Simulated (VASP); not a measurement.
# LiGa (Fd-3m) in VASP: notebook

The runs below take LiGa through single point, with PBEsol.

All numbers are computed with VASP 6.6.1; they aren't measurements. Logs are shortened: lines on timing, memory, paths and dates and some standing lists are left out, and cuts for length are marked.

## (1) The cell of the first run

It takes space group Fd-3m (No. 227, cubic). Conventional cell: a = 6.210 Å, b = 6.210 Å, c = 6.210 Å, α = 90.00°, β = 90.00°, γ = 90.00°. Around Li (site symmetry -43m) lie 4 Ga at 2.69 Å and 4 Li at 2.69 Å. Ga (site symmetry -43m) has 4 Ga at 2.69 Å and 4 Li at 2.69 Å as nearest neighbours.

## (2) Single point, PBEsol (volume scaled by 1.02)

The input, INCAR:

```
SYSTEM = LiGa
  ALGO = Normal
  EDIFF = 1E-6
  ENCUT = 520
  GGA = PS
  ISIF = 2
  ISMEAR = -1
  LASPH = .True.
  LCHARG = .False.
  LREAL = .False.
  LWAVE = .False.
  NBANDS = 24
  NELM = 100
  PREC = Accurate
  SIGMA = 0.05
```

The input, KPOINTS:

```
k-points
0
Gamma
  12 12 12
  0 0 0
```

The input, POSCAR:

```
LiGa
1.0
    0.0000000000      3.1049277476      3.1049277476
    3.1049277476      0.0000000000      3.1049277476
    3.1049277476      3.1049277476      0.0000000000
Li Ga
2 2
Direct
    0.0000000000      0.0000000000      0.0000000000
    0.2500000000      0.2500000000      0.2500000000
    0.5000000000      0.5000000000      0.5000000000
    0.7500000000      0.7500000000      0.7500000000
```

Potentials or basis: VASP PAW PBE potentials, release 64 (Li_sv, Ga_d).

Started as:

```sh
$ cat potpaw_PBE.64/Li_sv/POTCAR potpaw_PBE.64/Ga_d/POTCAR > POTCAR
$ mpirun -np 1 vasp_std > vasp.out
```

OUTCAR:

```text
SYSTEM = LiGa
   EDIFF = 1E-6
   ENCUT = 520
   GGA = PS
   ISIF = 2
   ISMEAR = -1
   LASPH = .True.
   LREAL = .False.
   NELM = 100
   PREC = Accurate

 ion  position               nearest neighbor table
   1  0.000  0.000  0.000-   4 2.69   4 2.69   4 2.69   4 2.69
   2  0.250  0.250  0.250-   3 2.69   3 2.69   3 2.69   3 2.69
   3  0.500  0.500  0.500-   2 2.69   2 2.69   2 2.69   2 2.69   4 2.69   4 2.69   4 2.69   4 2.69

   4  0.750  0.750  0.750-   3 2.69   3 2.69   3 2.69   1 2.69   3 2.69   1 2.69   1 2.69   1 2.69

  LATTYP: Found a face centered cubic cell.
 ALAT       =     6.2098554952

  Lattice vectors:

 A1 = (   0.0000000000,   3.1049277476,   3.1049277476)
 A2 = (   3.1049277476,   0.0000000000,   3.1049277476)
 A3 = (   3.1049277476,   3.1049277476,   0.0000000000)

Analysis of symmetry for initial positions (statically):
=====================================================================
 Subroutine PRICEL returns:
 Original cell was already a primitive cell.

 Routine SETGRP: Setting up the symmetry group for a
 face centered cubic supercell.

 Subroutine GETGRP returns: Found 48 space group operations
 (whereof 24 operations were pure point group operations)
 out of a pool of 48 trial point group operations.

The static configuration has the point symmetry T_d .
 The point group associated with its full space group is O_h .

Analysis of symmetry for dynamics (positions and initial velocities):
=====================================================================
 Subroutine PRICEL returns:
 Original cell was already a primitive cell.

 Routine SETGRP: Setting up the symmetry group for a
 face centered cubic supercell.

 Subroutine GETGRP returns: Found 48 space group operations
 (whereof 24 operations were pure point group operations)
 out of a pool of 48 trial point group operations.

The dynamic configuration has the point symmetry T_d .
 The point group associated with its full space group is O_h .

 Subroutine INISYM returns: Found 48 space group operations
 (whereof 24 operations are pure point group operations),
 and found     1 'primitive' translations

----------------------------------------------------------------------------------------

                                     Primitive cell

  volume of cell :      59.8666

  direct lattice vectors                    reciprocal lattice vectors
[... 86 lines left out ...]
   LNONCOLLINEAR =      F non collinear calculations
   LSORBIT =      F    spin-orbit coupling
   LASPH  =      T    aspherical Exc in radial PAW
   ENCUT  =  520.0 eV  38.22 Ry    6.18 a.u.   8.16  8.16  8.16*2*pi/ulx,y,z
   NELM   =    100;   NELMIN=  2; NELMDL= -5     # of ELM steps
   EDIFF  = 0.1E-05   stopping-criterion for ELM
   LREAL  =      F    real-space projection
   EDIFFG = 0.1E-04   stopping-criterion for IOM
   NSW    =      0    number of steps for IOM
   IBRION =     -1    ionic relax: 0-MD 1-quasi-New 2-CG
   NFREE  =      0    steps in history (QN), initial steepest desc. (CG)
   ISIF   =      2    stress and relaxation
   ISYM   =      2    0-nonsym 1-usesym 2-fastsym
   POTIM  = 0.5000    time-step for ionic-motion
   TEBEG  =    0.0;   TEEND  =   0.0 temperature during run
   PSTRESS=    0.0 pullay stress
   NELECT =      32.0000    total number of electrons
   NUPDOWN=      -1.0000    fix difference up-down
   EMIN   =  10.00;   EMAX   =-10.00  energy-range for DOS
   EFERMI =   0.00;   METHOD = LEGACY
   ISMEAR =    -1;   SIGMA  =   0.05  broadening in eV -4-tet -1-fermi 0-gaus
   EFERMI_NEDOS =   21; number of points for ismear=-14 and -15
   IALGO  =     38    algorithm
   IMIX   =      4    mixing-type and parameters
     AMIX     =   0.40;   BMIX     =  1.00
     AMIX_MAG =   1.60;   BMIX_MAG =  1.00
  volume/ion in A,a.u.               =      14.97       101.00
  Fermi-wavevector in a.u.,A,eV,Ry     =   1.328607  2.510704 24.016971  1.765198
  Thomas-Fermi vector in A             =   2.457832
   LORBIT       =      0    0 simple, 1 ext, 2 COOP (PROOUT), +10 PAW based schemes
   GGA     = PS    functional components
   LHFCALC =     F    Hartree Fock is set to
   AEXX    =    0.0000 exact exchange contribution
   IVDW    =     0    specifies the selected vdW correction
   LEPSILON=     F    determine dielectric tensor
   LRPA    =     F    only Hartree local field effects (RPA)
 non-spin polarized calculation
  energy-cutoff  :      520.00
  volume of cell :       59.87
 maximum number of plane-waves:      1639
 NGX is ok and might be reduce to    36
   NGX = 17   NGY = 17   NGZ = 17

 number of electron      31.9999996 magnetization

 Free energy of the ion-electron system (eV)
  ---------------------------------------------------
  ext. energy  EPLUGINS =         0.00000000
  ---------------------------------------------------
  free energy    TOTEN  =       -12.00462920 eV

  energy without entropy =      -11.99897564  energy(sigma->0) =      -12.00180242

 E-fermi :   5.2855     XC(G=0): -10.1614

 val. band max:        5.2636442042   @ k =   0.4167   0.4167   0.0000
 cond. band min:       5.2875376027   @ k =   0.5000   0.4167   0.0000
 fundamental gap:      0.0238933985
 Fermi energy:         5.2855322155

 k-point     1 :       0.0000    0.0000    0.0000
  band No.  band energies     occupation
      1     -41.3968      2.00000
      2     -41.3446      2.00000
      3     -10.2551      2.00000
      4     -10.2551      2.00000
      5     -10.2551      2.00000
      6     -10.2321      2.00000
[... 637 lines left out ...]
     23      12.5846      0.00000
     24      15.3286      0.00000

 [... further k-points ...]
[... 5 lines left out ...]
  --------------------------------------------------------------------------------------
  -------------------------------------------------------------------------------------
  Total       -0.4377540     -0.4377540     -0.4377540      0.0000000      0.0000000      0.0000000
  in kB      -11.7153747    -11.7153747    -11.7153747      0.0000000      0.0000000      0.0000000
  external PRESSURE =     -11.7153747 kB  Pullay stress =       0.0000000 kB

 VOLUME and BASIS-vectors are now :
 -----------------------------------------------------------------------------
  energy-cutoff  :      520.00
  volume of cell :       59.87
      direct lattice vectors                 reciprocal lattice vectors
     0.000000000  3.104927748  3.104927748    -0.161034343  0.161034343  0.161034343
     3.104927748  0.000000000  3.104927748     0.161034343 -0.161034343  0.161034343
     3.104927748  3.104927748  0.000000000     0.161034343  0.161034343 -0.161034343

 POSITION                                       TOTAL-FORCE (eV/Angst)
 -----------------------------------------------------------------------------------
      0.00000      0.00000      0.00000        -0.000000     -0.000000     -0.000000
      1.55246      1.55246      1.55246        -0.000000      0.000000     -0.000000
      3.10493      3.10493      3.10493         0.000000      0.000000      0.000000
      4.65739      4.65739      4.65739         0.000000     -0.000000     -0.000000
 -----------------------------------------------------------------------------------
    total drift:                                0.000000      0.000000      0.000000

  FREE ENERGIE OF THE ION-ELECTRON SYSTEM (eV)
  ---------------------------------------------------
  free  energy   TOTEN  =       -12.0046291953 eV

  energy  without entropy=      -11.9989756355  energy(sigma->0) =      -12.00180242
```

OSZICAR:

```text
N       E                     dE             d eps       ncg     rms          rms(c)
DAV:   1     0.185530388118E+03    0.18553E+03   -0.14520E+04  3496   0.214E+03
DAV:   2     0.979834655408E+01   -0.17573E+03   -0.16759E+03  3696   0.437E+02
DAV:   3    -0.107859369603E+02   -0.20584E+02   -0.20355E+02  5280   0.109E+02
DAV:   4    -0.121467606462E+02   -0.13608E+01   -0.13337E+01  5272   0.229E+01
DAV:   5    -0.122049071884E+02   -0.58147E-01   -0.58107E-01  4632   0.380E+00    0.244E+00
DAV:   6    -0.120387242949E+02    0.16618E+00   -0.34969E-01  4456   0.841E+00    0.117E+00
DAV:   7    -0.120089478812E+02    0.29776E-01   -0.43758E-02  4864   0.221E+00    0.362E-01
DAV:   8    -0.120045924680E+02    0.43554E-02   -0.90376E-03  6040   0.925E-01    0.694E-02
DAV:   9    -0.120046372837E+02   -0.44816E-04   -0.57481E-04  4248   0.143E-01    0.524E-02
DAV:  10    -0.120046272357E+02    0.10048E-04   -0.69722E-05  5944   0.530E-02    0.184E-02
DAV:  11    -0.120046284681E+02   -0.12324E-05   -0.84301E-06  4176   0.185E-02    0.394E-03
DAV:  12    -0.120046291953E+02   -0.72721E-06   -0.15385E-06  4056   0.701E-03
   1 F= -.12004629E+02 E0= -.12001802E+02  d E =-.565356E-02
```

stdout:

```text
POSCAR found type information on POSCAR LiGa
 POSCAR found :  2 types and       4 ions
 scaLAPACK will be used
 -----------------------------------------------------------------------------
|                                                                             |
|                                                                             |
|     You enforced a specific xc type in the INCAR file but a different       |
|     I HOPE YOU KNOW WHAT YOU ARE DOING!                                     |
|                                                                             |
 -----------------------------------------------------------------------------

 LDA part: xc-table for (Slater+PW92), standard interpolation
 POSCAR, INCAR and KPOINTS ok, starting setup
 FFT: planning ... GRIDC
 FFT: planning ... GRID_SOFT
 FFT: planning ... GRID
 WAVECAR not read
 entering main loop
```

It took 54 s on 1 thread of Intel Xeon Platinum 8488C (Sapphire Rapids), shared host; peak memory 0.25 GiB.

What came out:

* Free energy: -12.0046 eV
* Band gap on the k mesh: none (metal or under the smearing width)

Levels at points of the mesh, in eV from the Fermi level:
| k point | band 13 | band 14 | band 15 | band 16 | band 17 | band 18 | band 19 | band 20 |
| --- | --- | --- | --- | --- | --- | --- | --- | --- |
| (0.00, 0.00, 0.00) | -10.43 | 0.47 | 0.47 | 0.47 | 0.47 | 1.00 | 1.00 | 1.00 |
| (0.50, 0.00, 0.00) | -8.77 | -6.30 | -1.03 | -1.03 | -0.12 | 0.90 | 0.90 | 4.91 |
| (0.50, 0.50, 0.00) | -7.23 | -7.23 | -3.26 | -3.26 | -0.03 | -0.03 | 7.40 | 7.40 |

Caveat: the cutoff is under 1.25 times the usual one of these potentials, so pressure, stress and relaxed cells hold a basis-set (Pulay) error; the PAW data sets were made with another functional, which shifts forces and pressure a little.

## (3) Single point, PBEsol (volume scaled by 1.06)

The input, INCAR:

```
ALGO     = Normal         # electronic algorithm
EDIFF    = 1E-6           # SCF threshold, eV
ENCUT    = 520            # plane-wave cutoff, eV
GGA      = PS             # functional
ISIF     = 2              # what is computed and relaxed
ISMEAR   = -1             # smearing method
LASPH    = T              # aspherical terms in the spheres
LCHARG   = F              # write CHGCAR
LREAL    = F              # projectors in reciprocal space
LWAVE    = F              # write WAVECAR
NBANDS   = 24             # bands
NELM     = 80             # most SCF steps
PREC     = Accurate       # precision mode
SIGMA    = 0.05           # smearing width, eV
```

The input, KPOINTS:

```
k-points
0
Gamma
  12 12 12
```

The input, POSCAR:

```
LiGa
1.0
    0.0000000000      3.1449957508      3.1449957508
    3.1449957508      0.0000000000      3.1449957508
    3.1449957508      3.1449957508      0.0000000000
Li Ga
2 2
Direct
    0.0000000000      0.0000000000      0.0000000000
    0.2500000000      0.2500000000      0.2500000000
    0.5000000000      0.5000000000      0.5000000000
    0.7500000000      0.7500000000      0.7500000000
```

Potentials or basis: VASP PAW PBE potentials, release 64 (Li_sv, Ga_d).

Started as:

```sh
$ cat potpaw_PBE.64/Li_sv/POTCAR potpaw_PBE.64/Ga_d/POTCAR > POTCAR
$ mpirun -np 1 vasp_std > vasp.out
```

It took 53 s on 1 thread of Intel Xeon Platinum 8488C (Sapphire Rapids), shared host; peak memory 0.25 GiB.

Results (log left out):

```
Free energy            : -11.9776 eV
Band gap on the k mesh : none (metal or under the smearing width)
```

Levels at points of the mesh, in eV from the Fermi level:
```
           k point  band 12  band 13  band 14  band 15  band 16  band 17  band 18  band 19  band 20  band 21
(0.00, 0.00, 0.00)   -15.18   -10.16     0.24     0.51     0.51     0.51     1.05     1.05     1.05     4.17
(0.50, 0.00, 0.00)   -15.17    -8.56    -6.12    -0.93    -0.93    -0.21     0.97     0.97     4.79     7.49
(0.50, 0.50, 0.00)   -15.16    -7.06    -7.06    -3.09    -3.09    -0.03    -0.03     7.23     7.23     7.67
```

Caveat: the cutoff is under 1.25 times the usual one of these potentials, so pressure, stress and relaxed cells hold a basis-set (Pulay) error; the PAW data sets were made with another functional, which shifts forces and pressure a little.
